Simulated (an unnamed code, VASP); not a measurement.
# Cross-check of CsI between VASP and the unnamed code

One calculation is typed for both programs; each brings its own data sets and cutoff. How far apart do they land? The cell comes out of the VASP series on this material, whose earlier steps may have relaxed, scaled or displaced it; both programs get it as it stands.

Main program and level: unnamed code; plane waves, with VASP 6.6.1 beside it; relaxation of cell and atoms at LDA.

### Step 1. The starting structure

Symmetry: Pm-3m, No. 221, cubic system. Conventional cell: a = 4.407 Å, b = 4.407 Å, c = 4.407 Å, α = 90.00°, β = 90.00°, γ = 90.00°. Nearest to Cs lie 8 I at 3.82 Å. Nearest to I lie 8 Cs at 3.82 Å. Farther neighbours and most contacts between anions are not listed.

Coordinates:

```xyz
2
Lattice="4.4073 0.0000 0.0000 0.0000 4.4073 0.0000 0.0000 0.0000 4.4073" Properties=species:S:1:pos:R:3 pbc="T T T"
Cs    0.0000    0.0000    0.0000
I     2.2037    2.2037    2.2037
```

### Step 2. VASP: relaxation of cell and atoms, LDA

The relaxed volume is the usual yardstick between codes: its relative difference is about their pressure difference at one cell divided by the bulk modulus.

Lines of VASP's logs that name or quote its potential files are left out.

INCAR reads:

```
SYSTEM = CsI
PREC = Accurate
ENCUT = 450
EDIFF = 1E-06
NELM = 100
ISMEAR = 0
SIGMA = 0.03
LREAL = .FALSE.
ALGO = Normal
GGA = CA
NBANDS = 14
LORBIT = 11
LWAVE = .FALSE.
LCHARG = .FALSE.
KPAR = 4
IBRION = 2
NSW = 50
ISIF = 3
EDIFFG = -0.01
```

POSCAR reads:

```
CsI
1.0
    4.4073153893      0.0000000000      0.0000000000
    0.0000000000      4.4073153893      0.0000000000
    0.0000000000      0.0000000000      4.4073153893
Cs I
1 1
Direct
    0.0000000000      0.0000000000      0.0000000000
    0.5000000000      0.5000000000      0.5000000000
```

KPOINTS reads:

```
Automatic mesh
0
Gamma
6 6 6
0 0 0
```

Potentials, in the order of the species: Cs_sv and I (LDA family, release 64).

The run is started by

```bash
$ mpirun -np 4 vasp_std
```

Numbers of over 12 decimals in the logs are rounded to 6 here.

The log of the run:

```text
[banner, memory and clock lines left out]
running    4 mpi-ranks, on    1 nodes
 distrk:  each k-point on    1 cores,    4 groups
 distr:  one band on    1 cores,    1 groups

 POSCAR found type information on POSCAR CsI
 POSCAR found :  2 types and       2 ions
 LDA part: xc-table for (Slater(with rela. corr.)+CA(PZ))
 , standard interpolation
 POSCAR, INCAR and KPOINTS ok, starting setup
 FFT: planning ... GRIDC
 FFT: planning ... GRID_SOFT
 FFT: planning ... GRID
 WAVECAR not read
 entering main loop
       N       E                     dE             d eps       ncg     rms          rms(c)
DAV:   1     0.790294576036E+02    0.79029E+02   -0.59066E+03   560   0.862E+02
DAV:   2    -0.135730774199E+00   -0.79165E+02   -0.73777E+02   804   0.143E+02
DAV:   3    -0.623766188375E+01   -0.61019E+01   -0.60792E+01   752   0.444E+01
DAV:   4    -0.631805703942E+01   -0.80395E-01   -0.80387E-01   690   0.611E+00
DAV:   5    -0.631871973283E+01   -0.66269E-03   -0.66265E-03   758   0.518E-01    0.170E+00
DAV:   6    -0.621367754976E+01    0.10504E+00   -0.84460E-02   656   0.159E+00    0.119E+00
DAV:   7    -0.618778740011E+01    0.25890E-01   -0.69781E-02   698   0.140E+00    0.473E-01
DAV:   8    -0.618731628739E+01    0.47111E-03   -0.75120E-03   572   0.468E-01    0.103E-01
DAV:   9    -0.618720568234E+01    0.11061E-03   -0.24525E-04   742   0.118E-01    0.516E-02
DAV:  10    -0.618722300868E+01   -0.17326E-04   -0.12610E-04   674   0.498E-02    0.205E-02
DAV:  11    -0.618721609087E+01    0.69178E-05   -0.48400E-05   662   0.373E-02    0.447E-03
DAV:  12    -0.618721493351E+01    0.11574E-05   -0.31244E-06   636   0.115E-02    0.126E-03
DAV:  13    -0.618721493061E+01    0.29054E-08   -0.49223E-07   322   0.370E-03
   1 F= -.61872149E+01 E0= -.61872149E+01  d E =-.618721E+01
 curvature:   0.00 expect dE= 0.000E+00 dE for cont linesearch  0.000E+00
 trial: gam= 0.00000 g(F)=  0.000E+00 g(S)=  0.593E-06 ort = 0.000E+00 (trialstep = 0.100E+01)
 search vector abs. value=  0.593E-06
 reached required accuracy - stopping structural energy minimisation
```

Hardware: 4 MPI ranks of AMD EPYC 7R43 (Zen 3), shared host.

Parts of OUTCAR (step 2):

```text
ion  position               nearest neighbor table
   1  0.000  0.000  0.000-
   2  0.500  0.500  0.500-

  LATTYP: Found a simple cubic cell.
 ALAT       =     4.4073153893

 Subroutine GETGRP returns: Found 48 space group operations
 (whereof 48 operations were pure point group operations)

The static configuration has the point symmetry O_h .

 Found     20 irreducible k-points:

   k-points           NKPTS =     20   k-points in BZ     NKDIM =     20   number of bands    NBANDS=     14

   dimension x,y,z NGX =    30 NGY =   30 NGZ =   30
   dimension x,y,z NGXF=    60 NGYF=   60 NGZF=   60

   ENCUT  =  450.0 eV  33.07 Ry    5.75 a.u.   7.62  7.62  7.62*2*pi/ulx,y,z

   NELECT =      16.0000    total number of electrons

 k-points in reciprocal lattice and weights: Automatic mesh
   0.00000000  0.00000000  0.00000000       0.005
   0.16666667  0.00000000  0.00000000       0.028
   0.33333333  0.00000000  0.00000000       0.028
   0.50000000  0.00000000  0.00000000       0.014
   0.16666667  0.16666667  0.00000000       0.056
   0.33333333  0.16666667  0.00000000       0.111
   0.50000000  0.16666667  0.00000000       0.056
   0.33333333  0.33333333  0.00000000       0.056
   0.50000000  0.33333333  0.00000000       0.056
[...]
0.50000000  0.50000000  0.33333333       0.028
   0.50000000  0.50000000  0.50000000       0.005

 average (electrostatic) potential at core
       1 -47.3175       2 -93.2123

 E-fermi :   1.5222

 k-point     1 :       0.0000    0.0000    0.0000
  band No.  band energies     occupation
    ...
      4      -5.5666      2.00000
      5      -5.5666      2.00000
      6       1.2881      2.00000
      7       1.2881      2.00000
      8       1.2881      2.00000
      9       5.1289      0.00000
     10       5.1289      0.00000
     11       5.2802      0.00000
     12       9.2523      0.00000
     13       9.2523      0.00000
    ...

 k-point     2 :       0.1667    0.0000    0.0000
  band No.  band energies     occupation
    ...
      4      -5.5414      2.00000
      5      -5.5414      2.00000
      6       0.6845      2.00000
      7       1.2251      2.00000
      8       1.2251      2.00000
      9       5.3105      0.00000
     10       5.7293      0.00000
     11       6.0866      0.00000
     12       9.1547      0.00000
     13       9.1547      0.00000
    ...

 k-point     3 :       0.3333    0.0000    0.0000
  band No.  band energies     occupation
    ...
      4      -5.4897      2.00000
      5      -5.4897      2.00000
      6      -0.1911      2.00000
      7       1.0951      2.00000
      8       1.0951      2.00000
      9       5.8133      0.00000
     10       7.1062      0.00000
     11       7.5694      0.00000
     12       8.7616      0.00000
     13       9.2152      0.00000
    ...

  Total        0.0028631      0.0028631      0.0028631      0.0000000      0.0000000      0.0000000
  in kB        0.0535824      0.0535824      0.0535824      0.0000000      0.0000000      0.0000000
  external PRESSURE =       0.0535824 kB  Pullay stress =       0.0000000 kB

  energy-cutoff  :      450.00
  volume of cell :       85.61
      direct lattice vectors                 reciprocal lattice vectors
     4.407315389  0.000000000  0.000000000     0.226895493  0.000000000  0.000000000
     0.000000000  4.407315389  0.000000000     0.000000000  0.226895493  0.000000000
     0.000000000  0.000000000  4.407315389     0.000000000  0.000000000  0.226895493

 POSITION                                       TOTAL-FORCE (eV/Angst)
 -----------------------------------------------------------------------------------
      0.00000      0.00000      0.00000         0.000000      0.000000      0.000000
      2.20366      2.20366      2.20366         0.000000      0.000000      0.000000
 -----------------------------------------------------------------------------------
    total drift:                                0.000000     -0.000000     -0.000000

  FREE ENERGIE OF THE ION-ELECTRON SYSTEM (eV)
  ---------------------------------------------------
  free  energy   TOTEN  =        -6.1872149306 eV

  energy  without entropy=       -6.1872149306  energy(sigma->0) =       -6.18721493

 reached required accuracy - stopping structural energy minimisation

 total charge
# of ion       s       p       d       tot
------------------------------------------
    1        1.835   4.676   0.042   6.554
    2        1.501   2.838   0.003   4.343
--------------------------------------------------
tot          3.336   7.514   0.046  10.896

[... 3 further parts left out ...]
```

CONTCAR:

```
CsI
   1.00000000000000
     4.4073153892999999    0.0000000000000000    0.0000000000000000
     0.0000000000000000    4.4073153892999999    0.0000000000000000
     0.0000000000000000    0.0000000000000000    4.4073153892999999
  Cs              I
     1     1
Direct
     0.0000000000000000    0.0000000000000000    0.0000000000000000
     0.5000000000000000    0.5000000000000000    0.5000000000000000
```

### Step 3. The unnamed code: relaxation of cell and atoms, LDA

The unnamed code runs on its default PAW (the set named soft_2) files.

The same cell, functional (in two slightly different forms), mesh and smearing now go to the unnamed code, which takes its cutoff from its data sets.

input.yaml reads:

```yaml
crystal:
  lattice:
    - [4.4073153893, 0.0, 0.0]
    - [0.0, 4.4073153893, 0.0]
    - [0.0, 0.0, 4.4073153893]
  atoms:
    - { symbol: Cs, position: [0.0, 0.0, 0.0] }
    - { symbol: I, position: [0.5, 0.5, 0.5] }
hamiltonian:
  xc: lda
  pseudopotentials: { kind: paw }
kpoints:
  mp_grid: { grid: [6, 6, 6] }
scf:
  occupations: { method: gaussian, width: 0.03 }
relax:
  f_tol: 0.01
  max_steps: 60
  cell: { stress_tol: 0.05 }
output:
  forces: true
  stress: true
  write_density: true
  write_potential: true
  elf: true
  volumetric_format: npy
```

The run is started by

```bash
$ dft run input.yaml --threads 4 --pin off --max-ram 9216MiB --backend cpu --events-out ev --progress --plain --runs-dir out
```

The log of the run:

```text
Engine: dft, aarch64-unknown-linux-gnu
Pseudopotentials: kind: paw
Pseudopotential: Cs, paw, valence charge 9, recommended cutoff 420 eV (normal), Cs.paw
Pseudopotential: I, paw, valence charge 17, recommended cutoff 420 eV (normal), I.paw
Functional definition: SPW92
  exchange = slater_x
  correlation = pw_c
Crystal: 2 atoms, lattice volume = 85.610 Å³
Basis set: ecut = 420 eV, 1743 PW (Γ)
Bands: 17, of which v1, the nominal top of the filled ones, is band 13 counted from 1 (12 counted from 0)
Symmetry: 48 space group operations
Space group: Pm-3m (ITA 221), of the structure as read, at distance tolerance 4.4e-5 Å
k-points: 20 of 216
Non-local potential: Cs, projectors of the file, l = 0: 3, l = 1: 2, l = 2: 2, l = 3: 2
Non-local potential: I, projectors of the file, l = 0: 2, l = 1: 2, l = 2: 2, l = 3: 2
PAW form: soft (Blöchl's): semilocal exchange-correlation on the pseudo side does not see the compensation charge
PAW frozen core: Cs, regenerated for the run's functional, and the local potential with it (the file was generated under x = pbe(κ = 0.804, μ = 0.219515), c = pbe(β = 0.066725))
PAW frozen core: I, regenerated for the run's functional, and the local potential with it (the file was generated under x = pbe(κ = 0.804, μ = 0.219515), c = pbe(β = 0.066725))
PAW one-centre angular grid: Cs, 194 points (default); XC on 64 Gauss nodes
PAW one-centre angular grid: I, 590 points (default); XC on 64 Gauss nodes
Initial density: superposition of atomic densities (neutral atoms: chi_scale 0, normalization atom), corrected by the library's trained network
Initial wavefunctions: pseudopotential atomic-orbital guess
Functional: x = slater, c = lda
SCF iter   1: F=—  HF=-12863.905415 eV  |F-HF|=—  |Δ(HF+E_count)|=         —  Δρ=3.75e-3  dr2=5.99e-3  ethr=1.77e-3  ⟨swp⟩=7.6  Hψ=1997  notcnv=0
preconditioner: auto → Resta (q_TF=auto, 2.237 Å⁻¹)  ε∞=2.9  [insulator: Δε(μ)=3.784 eV  Ē_g=10.859 eV  σ=0.030 eV  W_gap=1.00  n_scr=18 (ndim 8)  ℏωp=15.0 eV  f_vac=0.001  D(μ)=0.00/eV (n_scr^D=0)  ε∞_Penn≈2.9]
SCF iter   2: F=—  HF=-12863.904333 eV  |F-HF|=—  |Δ(HF+E_count)|=   1.08e-3  Δρ=2.04e-3  dr2=1.98e-3  ethr=2.30e-5  ⟨swp⟩=2.2  Hψ=700  notcnv=0
SCF iter   3: F=—  HF=-12863.904339 eV  |F-HF|=—  |Δ(HF+E_count)|=   6.39e-6  Δρ=2.20e-4  dr2=4.27e-5  ethr=7.63e-6  ⟨swp⟩=2.5  Hψ=580  notcnv=0
SCF iter   4: F=—  HF=-12863.904342 eV  |F-HF|=—  |Δ(HF+E_count)|=   2.74e-6  Δρ=1.04e-4  dr2=1.64e-5  ethr=1.64e-7  ⟨swp⟩=2.0  Hψ=600  notcnv=0
SCF iter   5: F=—  HF=-12863.904333 eV  |F-HF|=—  |Δ(HF+E_count)|=   9.17e-6  Δρ=2.35e-5  dr2=7.52e-7  ethr=6.30e-8  ⟨swp⟩=2.0  Hψ=600  notcnv=0
SCF iter   6: F=-12863.904333 eV  HF=-12863.904333 eV  |F-HF|=1.07e-7  |Δ(HF+E_count)|=   1.73e-8  Δρ=8.01e-6  dr2=9.65e-8  ethr=3.85e-10  ⟨swp⟩=9.3  Hψ=2209  notcnv=0
SCF 1 converged in 6 iterations: F = -12863.904333 eV  dr2 = 9.65e-8
  Residual-converged pass: ⟨swp⟩=1.1  Hψ=421  notcnv=0  max |occ|·‖R‖ = 7.1e-9 eV (tolerance 1.0e-8 eV)  dr2=9.65e-8  dr2_onsite=3.16e-8  max |Δocc| = 0.0e0
  greatest PAW one-centre occupation: 1.000 electrons in one spin orbital (limit 2), on the I atom at site 1 (counted from 0), in its partial waves of l = 2
relax step   1: F+E_penalty+E_count = -12863.90433266 eV  Δ(F+E_penalty+E_count) = +0.000e0 eV  max|allowed force component| = 2.120e-29 eV/Å  Δτ_max = 0.0000 Å  P = -0.069 GPa  Ω = 85.610 Å³  (6 SCF iters, dr2 threshold 1.00e-7 eV, accepted)
[...]
relax step   2: F+E_penalty+E_count = -12863.90439974 eV  Δ(F+E_penalty+E_count) = -6.708e-5 eV  max|allowed force component| = 9.647e-30 eV/Å  Δτ_max = 0.0000 Å  P = -0.037 GPa  Ω = 85.450 Å³  energy of the carried Pulay correction = +1.441e-5 eV  (4 SCF iters, dr2 threshold 1.18e-8 eV, accepted)
[...]
relax step   3: F+E_penalty+E_count = -12863.90439710 eV  Δ(F+E_penalty+E_count) = +2.645e-6 eV  max|allowed force component| = 3.320e-30 eV/Å  Δτ_max = 0.0000 Å  P = -0.037 GPa  Ω = 85.450 Å³  stress off target by 3.71e-2 GPa  SCF on the basis re-selected at this cell (its energy is not comparable with the rows above)  (4 SCF iters)
basis re-selected at this cell: Δ(F+E_penalty+E_count) = +2.645e-6 eV, ΔP = +0.000 GPa vs the last step (what re-selecting the basis moved, of the pressure what is left beyond the Pulay correction that the steps carried, after the strain that the cell walked since its last selection, with what the two solves' SCF thresholds leave and, on support functions, any second-order correction that the steps lacked; it is no m [...]
SCF converged after 4 iterations
Free energy (F): -12863.904397 eV
Harris-Foulkes:  -12863.904397 eV  (|F-HF|=3.64e-12)
Internal energy: -12863.904397 eV  (E = F + TS)
E sigma→0 (E₀):  -12863.904397 eV
Fermi energy:    6.654857 eV
--- Per-component energies (eV) ---
  E_band       = -415.185828
  E_kinetic    = 333.806093
  E_local      = -2332.860400  (includes V_loc(G=0)·N_el)
  E_nonlocal   = -52.574432
  E_hartree    = 1168.690582
  E_xc         = -301.336279
  E_vxc        = -256.903666  (∫ρ·V_xc dr)
  E_paw        = -9563.526114  (= ΣΔE_a)
  E_vpaw       = -444.034550  (= ΣTr[D̂ρ^β])
  E_aug_tail   = 0.000064  (compensation charges beyond the density's cutoff)
  E_ewald      = -2117.155682
  E_core_change = 1.051771  (= ΣΔE_core)
  E_smearing   = -0.000000  (= −TS)
  E_closure    = 0.000000  (closes the sum)
  Σ components = -12863.904397   (vs F -12863.904397, Δ=0.00e0)
--- Forces (eV/Å), atoms counted from 1 ---
  atom   1  Cs     0.00000000     0.00000000     0.00000000
  atom   2  I     -0.00000000    -0.00000000    -0.00000000
  max |Σ_I F_I| component: 6.26e-30 eV/Å
--- Stress (GPa, compression-positive) ---
       -0.037077      -0.000000      -0.000000
       -0.000000      -0.037077      -0.000000
       -0.000000      -0.000000      -0.037077
  P = ⅓ Tr σ = -0.0371 GPa (-0.371 kbar)
--- Band table (eV; the first three rows and the last of 20) ---
  k-point 0: bands = [... 9 lower, -2.1487, 4.6926, 4.6926, 4.6926, 8.5590, 8.5590, 8.6818, 12.7104]
  k-point 1: bands = [... 9 lower, -2.1234, 4.0904, 4.6313, 4.6313, 8.7387, 9.1493, 9.4942, 12.5861]
  k-point 2: bands = [... 9 lower, -2.0715, 3.2167, 4.5045, 4.5045, 9.2389, 10.5213, 10.9815, 12.0718]
  k-point 19: bands = [... 9 lower, -2.5021, 3.1212, 3.1212, 3.1212, 12.1176, 12.1176, 12.1176, 13.0494]
--- Relaxed structure (2 steps of the walk, 2 accepted, 1 SCFs on fresh bases) ---
  F+E_penalty+E_count = -12863.90439710 eV   max|allowed force component| = 3.320e-30 eV/Å   (the final SCF, on the basis selected at the relaxed cell)
  cell:  # Å, volume = 85.4496 Å³
    - [4.404568, 0, 0]
    - [0, 4.404568, 0]
    - [0, 0, 4.404568]
  atoms:
    - { symbol: Cs, position: [0, 0, 0] }
    - { symbol: I, position: [0.5, 0.5, 0.5] }
```

It took 1.4 s on 4 threads of Arm Neoverse V2, shared host; peak memory 0.38 GiB; 4.5 s of CPU time.

### Step 4. Comparison

Known differences besides the PAW data sets themselves: the two LDA forms differ slightly; both relaxations stop at a tolerance, which leaves soft axes loose, and VASP keeps its plane-wave basis; the data sets hold 26 valence electrons in the unnamed code (default PAW (the set named soft_2) files) and 16 in VASP; the cutoff is 420 eV in the unnamed code and 450 eV in VASP; the unnamed code makes its cores anew for this functional, VASP keeps those of its LDA data sets; the unnamed code adds a Pulay correction to the stress that steers its cell, VASP none. Total energies have different zeros and are not compared.

Compared:

```tsv
quantity	unnamed code	VASP	difference
volume (Å³)	85.45	85.61	-0.19 %
edge a after relaxation, in the typed setting (Å)	4.405	4.407	-0.06 %
```

The walks stopped with -0.04 GPa left in the unnamed code and 0.01 GPa in VASP; each walk ends within a tolerance, so the volume difference is uncertain by about these residues over the bulk modulus, most in soft cells.

### Step 5. Outcome

```yaml
difference_in_volume_relaxation_of_cell_and_atoms_lda: -0.19 %
```

**Reading.** The difference in volume is -0.19 % (relaxation of cell and atoms, LDA), within the 1.2 % picked in this series as the mark of a large difference, as far as the stopping tolerances let one tell. Differences of this kind measure data sets and numerical settings, not the functional's error against experiment.

[Lines on the potential files, build, host, timing and source positions are cut from VASP's logs without a mark.]

[Logs are printed without paths, hosts, clocks, repeated set-up lines and the standing remarks that a program may print on its own settings, such as how far it seeks lower states.]

[Hosts, paths, dates, database ids (printed as entryN), source tags and the programs' standing remarks are cut or masked in the printed files.]
